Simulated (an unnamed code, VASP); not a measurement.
# MoSe2: VASP beside the unnamed code

Aim: how closely do two programs agree when they are given the same cell, functional and k mesh? The cell is taken from a series of runs on this material, whose earlier steps may have relaxed, scaled, displaced or heated it; both programs get it as it stands.

Calculated with the unnamed code; plane waves, with VASP 6.6.1 beside it; PBEsol.

## (1) The starting structure

The structure is hexagonal, space group P6_3/mmc (No. 194). The conventional cell has a = 3.288 Å, b = 3.288 Å, c = 12.900 Å, α = 90.00°, β = 90.00°, γ = 120.00°. Nearest to Mo lie 6 Se at 2.52 Å. Nearest to Se lie 3 Mo at 2.52 Å. Farther neighbours and most contacts between anions are not listed.

Coordinates:

```xyz
6
Lattice="3.2880 0.0000 0.0000 -1.6440 2.8475 0.0000 0.0000 0.0000 12.9000" Properties=species:S:1:pos:R:3 pbc="T T T"
Mo    0.0000    1.8983    3.2250
Mo    1.6440    0.9492    9.6750
Se    0.0000    1.8983    8.0185
Se    1.6440    0.9492    1.5685
Se    0.0000    1.8983   11.3315
Se    1.6440    0.9492    4.8815
```

## (2) VASP: zone-centre phonons, PBEsol

Second derivatives magnify differences that forces hide, and they need a tight electronic threshold.

Lines of VASP's logs that name or quote its potential files are left out.

Input file INCAR:

```
SYSTEM = MoSe2
PREC = Accurate
ENCUT = 500
EDIFF = 1E-08
NELM = 120
ISMEAR = 0
SIGMA = 0.01
LREAL = .FALSE.
ALGO = Normal
GGA = PS
NBANDS = 32
LASPH = .TRUE.
LORBIT = 11
LWAVE = .FALSE.
LCHARG = .FALSE.
ISIF = 2
IBRION = 8
LEPSILON = .TRUE.
GGA_COMPAT = .FALSE.
EFERMI = MIDGAP
KPAR = 2
```

Input file POSCAR:

```
MoSe2
1.0
    3.2880002727      0.0000000000      0.0000000000
   -1.6440001364      2.8474917638      0.0000000000
    0.0000000000      0.0000000000     12.9000000000
Mo Se
2 4
Direct
    0.3333333333      0.6666666667      0.2500000000
    0.6666666667      0.3333333333      0.7500000000
    0.3333333333      0.6666666667      0.6215878865
    0.6666666667      0.3333333333      0.1215878865
    0.3333333333      0.6666666667      0.8784121135
    0.6666666667      0.3333333333      0.3784121135
```

Input file KPOINTS:

```
Automatic mesh
0
Gamma
9 9 2
0 0 0
```

The projector-augmented-wave data sets are Mo_sv and Se (PBE family, release 64).

On the command line:

```bash
$ mpirun -np 2 vasp_std
```

Numbers of over 12 decimals in the logs are rounded to 6 here.

What it wrote:

```text
[banner, memory and clock lines left out]
running    2 mpi-ranks, on    1 nodes
 distrk:  each k-point on    1 cores,    2 groups
 distr:  one band on    1 cores,    1 groups

 POSCAR found type information on POSCAR MoSe
 POSCAR found :  2 types and       6 ions
|                                                                             |
|               ----> ADVICE to this user running VASP <----                  |
|                                                                             |
|     You enforced a specific xc type in the INCAR file but a different       |
|     [... a line on the potential file left out ...]
|     I HOPE YOU KNOW WHAT YOU ARE DOING!                                     |
|                                                                             |

 LDA part: xc-table for (Slater+PW92), standard interpolation
 POSCAR, INCAR and KPOINTS ok, starting setup
 FFT: planning ... GRIDC
 FFT: planning ... GRID_SOFT
 FFT: planning ... GRID
 WAVECAR not read
 entering main loop
       N       E                     dE             d eps       ncg     rms          rms(c)
DAV:   1     0.420910187360E+03    0.42091E+03   -0.28339E+04  1744   0.147E+03
DAV:   2    -0.220285618379E+02   -0.44294E+03   -0.43219E+03  1904   0.369E+02
DAV:   3    -0.449439167895E+02   -0.22915E+02   -0.22664E+02  1976   0.721E+01
DAV:   4    -0.453826665038E+02   -0.43875E+00   -0.43760E+00  1864   0.960E+00
DAV:   5    -0.453927413378E+02   -0.10075E-01   -0.10064E-01  2064   0.119E+00    0.269E+01
DAV:   6    -0.440039661593E+02    0.13888E+01   -0.14339E+01  1680   0.203E+01    0.755E+00
DAV:   7    -0.436325848345E+02    0.37138E+00   -0.89023E+00  1688   0.140E+01    0.690E+00
DAV:   8    -0.432574275315E+02    0.37516E+00   -0.13861E+00  1864   0.626E+00    0.177E+00
DAV:   9    -0.432597222174E+02   -0.22947E-02   -0.13368E-01  1952   0.174E+00    0.995E-01
DAV:  10    -0.432549620498E+02    0.47602E-02   -0.27970E-02  1880   0.998E-01    0.126E-01
DAV:  11    -0.432551029699E+02   -0.14092E-03   -0.98094E-04  1904   0.167E-01    0.620E-02
DAV:  12    -0.432550662587E+02    0.36711E-04   -0.26008E-04  1928   0.895E-02    0.157E-02
DAV:  13    -0.432550737211E+02   -0.74624E-05   -0.37198E-05  1864   0.318E-02    0.157E-02
DAV:  14    -0.432550734047E+02    0.31643E-06   -0.68175E-06  1976   0.142E-02    0.197E-03
DAV:  15    -0.432550735048E+02   -0.10012E-06   -0.37775E-07  1976   0.298E-03    0.308E-03
DAV:  16    -0.432550734826E+02    0.22232E-07   -0.15799E-07  1968   0.222E-03    0.473E-04
DAV:  17    -0.432550734944E+02   -0.11807E-07   -0.60064E-09  1200   0.388E-04    0.137E-04
DAV:  18    -0.432550734952E+02   -0.84037E-09   -0.78673E-10  1096   0.141E-04
   1 F= -.43255073E+02 E0= -.43255073E+02  d E =0.000000E+00
 Linear response reoptimize wavefunctions to high precision
DAV:   1    -0.432550734962E+02   -0.10405E-08   -0.18185E-10  1128   0.640E-05
DAV:   2    -0.432550734963E+02   -0.30923E-10   -0.61370E-11   984   0.276E-05
 Linear response G [H, r] |phi>, progress :
  Direction:   1
       N       E                     dE             d eps       ncg     rms
RMM:   1    -0.269841127811E+03   -0.26984E+03    0.44987E+02  2680   0.217E+02
RMM:   2    -0.246307332486E+03    0.23534E+02   -0.14565E+02  2438   0.516E+01
RMM:   3    -0.248164274806E+03   -0.18569E+01   -0.12395E+01  2887   0.124E+01
RMM:   4    -0.248320085853E+03   -0.15581E+00   -0.11864E+00  3064   0.290E+00
RMM:   5    -0.248329249888E+03   -0.91640E-02   -0.10946E-01  3101   0.921E-01
RMM:   6    -0.248330880853E+03   -0.16310E-02   -0.14005E-02  3189   0.317E-01
RMM:   7    -0.248331031050E+03   -0.15020E-03   -0.17504E-03  3244   0.693E-02
RMM:   8    -0.248331071933E+03   -0.40882E-04    0.49751E-04  3153   0.229E-02
RMM:   9    -0.248331069112E+03    0.28208E-05    0.97203E-05  3191   0.971E-03
RMM:  10    -0.248331070689E+03   -0.15772E-05   -0.46622E-04  2997   0.488E-03
RMM:  11    -0.248331070824E+03   -0.13515E-06   -0.28118E-05  2976   0.307E-03
RMM:  12    -0.248331071033E+03   -0.20924E-06   -0.12082E-04  2849   0.235E-03
RMM:  13    -0.248331070881E+03    0.15227E-06   -0.70932E-05  2687   0.204E-03
RMM:  14    -0.248331070989E+03   -0.10799E-06    0.11096E-05  2383   0.190E-03
RMM:  15    -0.248331071032E+03   -0.43135E-07    0.60042E-05  2201   0.183E-03
RMM:  16    -0.248331071115E+03   -0.82397E-07   -0.34730E-05  2077   0.181E-03
RMM:  17    -0.248331070903E+03    0.21155E-06    0.20729E-05  2043   0.179E-03
 Linear response G [H, r] |phi>, progress :
  Direction:   2
       N       E                     dE             d eps       ncg     rms
RMM:   1    -0.275083020546E+03   -0.27508E+03    0.34777E+02  2714   0.218E+02
RMM:   2    -0.259143261397E+03    0.15940E+02   -0.15388E+02  2504   0.516E+01
RMM:   3    -0.261330516643E+03   -0.21873E+01   -0.11821E+01  2847   0.123E+01
[...]
RMM:  11    -0.253893228556E+01   -0.55894E-04   -0.10714E-05  2752   0.280E-03    0.563E-04
RMM:  12    -0.253892745881E+01    0.48268E-05    0.13172E-05  2725   0.111E-03    0.160E-04
RMM:  13    -0.253893282656E+01   -0.53677E-05    0.10325E-05  2902   0.519E-04    0.895E-05
RMM:  14    -0.253893067008E+01    0.21565E-05    0.76157E-06  2527   0.289E-04    0.285E-05
RMM:  15    -0.253893032496E+01    0.34512E-06    0.75980E-06  1865   0.204E-04    0.175E-05
[...]
RMM:  28    -0.571430428994E+00    0.59043E-07   -0.17961E-07 12818   0.364E-05    0.300E-06
RMM:  29    -0.571430379377E+00    0.49617E-07   -0.21282E-07 12723   0.359E-05    0.119E-06
RMM:  30    -0.571430377232E+00    0.21444E-08   -0.18682E-07 10156   0.331E-05    0.100E-06
RMM:  31    -0.571430395030E+00   -0.17798E-07   -0.19422E-07  8275   0.326E-05    0.679E-07
RMM:  32    -0.571430406523E+00   -0.11492E-07   -0.16586E-07  8327   0.325E-05    0.644E-07
RMM:  33    -0.571430411809E+00   -0.52860E-08   -0.16442E-07  6529   0.322E-05    0.692E-07
RMM:  34    -0.571430413042E+00   -0.12331E-08   -0.14727E-07  5848   0.321E-05    0.656E-07
 first order change of Fermi-energy  -0.15555E-03
 force on displaced ion       1 direction 1 : -17.888   0.001  -0.000
 Born effective charge ion    1 direction 1 :  -1.846   0.001   0.000
 Linear response progress:
  Degree of freedom:   2/  4
       N       E                     dE             d eps       ncg     rms          rms(c)
RMM:   1    -0.920889445103E+00   -0.92089E+00    0.43639E+00  1768   0.157E+01
RMM:   2    -0.723807041395E+00    0.19708E+00   -0.31173E-01  2322   0.258E+00    0.152E-01
RMM:   3    -0.722708180581E+00    0.10989E-02   -0.57127E-03  2651   0.397E-01    0.785E-02
RMM:   4    -0.721775835975E+00    0.93234E-03   -0.15868E-03  2941   0.118E-01    0.369E-02
RMM:   5    -0.721519986032E+00    0.25585E-03   -0.35000E-04  3195   0.359E-02    0.216E-02
RMM:   6    -0.721387631618E+00    0.13235E-03   -0.15814E-04  2988   0.160E-02    0.278E-03
RMM:   7    -0.721387073743E+00    0.55788E-06   -0.29322E-06  2922   0.507E-03    0.144E-03
RMM:   8    -0.721395766333E+00   -0.86926E-05   -0.33147E-05  3022   0.259E-03    0.645E-04
RMM:   9    -0.721395918656E+00   -0.15232E-06   -0.87698E-06  3105   0.129E-03    0.322E-04
RMM:  10    -0.721394452658E+00    0.14660E-05   -0.79564E-06  2852   0.684E-04    0.558E-05
RMM:  11    -0.721393757926E+00    0.69473E-06   -0.34435E-06  3251   0.345E-04    0.313E-05
RMM:  12    -0.721393655818E+00    0.10211E-06   -0.23906E-06  3178   0.200E-04    0.221E-05
RMM:  13    -0.721393761346E+00   -0.10553E-06   -0.92559E-07  3085   0.146E-04    0.987E-06
RMM:  14    -0.721393771528E+00   -0.10182E-07   -0.37515E-07  3427   0.100E-04    0.546E-06
RMM:  15    -0.721393864188E+00   -0.92660E-07   -0.36617E-07  3367   0.795E-05    0.238E-06
RMM:  16    -0.721393871161E+00   -0.69728E-08   -0.16278E-07  3376   0.650E-05    0.138E-06
RMM:  17    -0.721393906571E+00   -0.35410E-07   -0.22247E-07  3312   0.566E-05    0.672E-07
RMM:  18    -0.721393901789E+00    0.47817E-08   -0.16422E-07  2816   0.514E-05    0.654E-07
RMM:  19    -0.721393913958E+00   -0.12169E-07   -0.19392E-07  2568   0.486E-05    0.325E-07
RMM:  20    -0.721393911191E+00    0.27672E-08   -0.14652E-07  2358   0.469E-05    0.597E-07
RMM:  21    -0.721393916935E+00   -0.57443E-08   -0.18227E-07  2012   0.458E-05    0.304E-07
RMM:  22    -0.721393921466E+00   -0.45310E-08   -0.11739E-07  2825   0.456E-05    0.621E-07
RMM:  23    -0.721393921571E+00   -0.10487E-09   -0.20301E-07  2096   0.448E-05    0.332E-07
RMM:  24    -0.721393917924E+00    0.36469E-08   -0.99253E-08  1872   0.444E-05    0.529E-07
 first order change of Fermi-energy   0.20776E-05
 force on displaced ion       1 direction 3 :   0.000   0.000 -27.129
 Born effective charge ion    1 direction 3 :   0.000   0.000  -1.081
 Linear response progress:
  Degree of freedom:   3/  4
       N       E                     dE             d eps       ncg     rms          rms(c)
RMM:   1    -0.767021215970E-01   -0.76702E-01   -0.15522E-02 12407   0.104E+00
RMM:   2    -0.700375280518E-01    0.66646E-02   -0.80896E-03  8426   0.298E-01    0.881E-02
RMM:   3    -0.701898701324E-01   -0.15234E-03   -0.92723E-04  9776   0.672E-02    0.535E-02
RMM:   4    -0.703805801056E-01   -0.19071E-03   -0.90153E-05  9253   0.381E-02    0.639E-03
RMM:   5    -0.703591703742E-01    0.21410E-04   -0.13091E-05  9894   0.899E-03    0.378E-03
RMM:   6    -0.703408461683E-01    0.18324E-04   -0.20944E-06  9398   0.417E-03    0.785E-04
RMM:   7    -0.703409788664E-01   -0.13270E-06   -0.15744E-07  9804   0.124E-03    0.449E-04
RMM:   8    -0.703419811529E-01   -0.10023E-05   -0.69773E-07  9512   0.500E-04    0.202E-04
RMM:   9    -0.703428310330E-01   -0.84988E-06   -0.47201E-07 10096   0.221E-04    0.563E-05
RMM:  10    -0.703429340832E-01   -0.10305E-06   -0.92831E-08 10612   0.744E-05    0.261E-05
RMM:  11    -0.703430211908E-01   -0.87108E-07   -0.11728E-07 10278   0.433E-05    0.740E-06
RMM:  12    -0.703430326018E-01   -0.11411E-07   -0.57241E-08 10509   0.273E-05    0.333E-06
RMM:  13    -0.703430344277E-01   -0.18260E-08   -0.70143E-08 10100   0.217E-05    0.129E-06
 first order change of Fermi-energy   0.22851E-04
 force on displaced ion       3 direction 1 :  -8.565   0.000  -0.000
 Born effective charge ion    3 direction 1 :   0.920  -0.000  -0.000
 Linear response progress:
  Degree of freedom:   4/  4
       N       E                     dE             d eps       ncg     rms          rms(c)
RMM:   1    -0.131836283588E+00   -0.13184E+00   -0.68718E-03  3776   0.115E+00
RMM:   2    -0.120916560773E+00    0.10920E-01   -0.84213E-03  2468   0.315E-01    0.248E-01
RMM:   3    -0.120874632343E+00    0.41928E-04   -0.14136E-03  2592   0.103E-01    0.188E-01
RMM:   4    -0.120935430591E+00   -0.60798E-04   -0.41037E-04  2468   0.614E-02    0.404E-02
RMM:   5    -0.120941069755E+00   -0.56392E-05   -0.10714E-04  2347   0.413E-02    0.117E-02
RMM:   6    -0.120941560720E+00   -0.49097E-06   -0.22285E-06  2659   0.119E-02    0.570E-03
RMM:   7    -0.120943910393E+00   -0.23497E-05   -0.19340E-06  2677   0.595E-03    0.249E-03
RMM:   8    -0.120945627430E+00   -0.17170E-05   -0.33223E-06  2530   0.272E-03    0.766E-04
RMM:   9    -0.120946327112E+00   -0.69968E-06   -0.67756E-08  2746   0.924E-04    0.379E-04
RMM:  10    -0.120946665398E+00   -0.33829E-06   -0.39165E-07  2757   0.372E-04    0.158E-04
RMM:  11    -0.120947046470E+00   -0.38107E-06    0.88044E-08  2675   0.186E-04    0.423E-05
RMM:  12    -0.120947133259E+00   -0.86789E-07    0.35264E-08  2793   0.721E-05    0.115E-05
RMM:  13    -0.120947128643E+00    0.46155E-08    0.78831E-08  3033   0.355E-05    0.498E-06
 first order change of Fermi-energy   0.60353E+00
 force on displaced ion       3 direction 3 :  -0.000   0.000 -15.402
 Born effective charge ion    3 direction 3 :   0.000   0.000   0.533
 Born effective charges drift removed
 Linear response finished
```

[end of part 1 of 3]

[Lines on the potential files, build, host, timing and source positions are cut from VASP's logs without a mark.]

[Logs are printed without paths, hosts, clocks, repeated set-up lines and the standing remarks that a program may print on its own settings, such as how far it seeks lower states.]

[Hosts, paths, dates, database ids (printed as entryN), source tags and the programs' standing remarks are cut or masked in the printed files.]

[VASP runs that did not converge can be left out without a line of their own.]
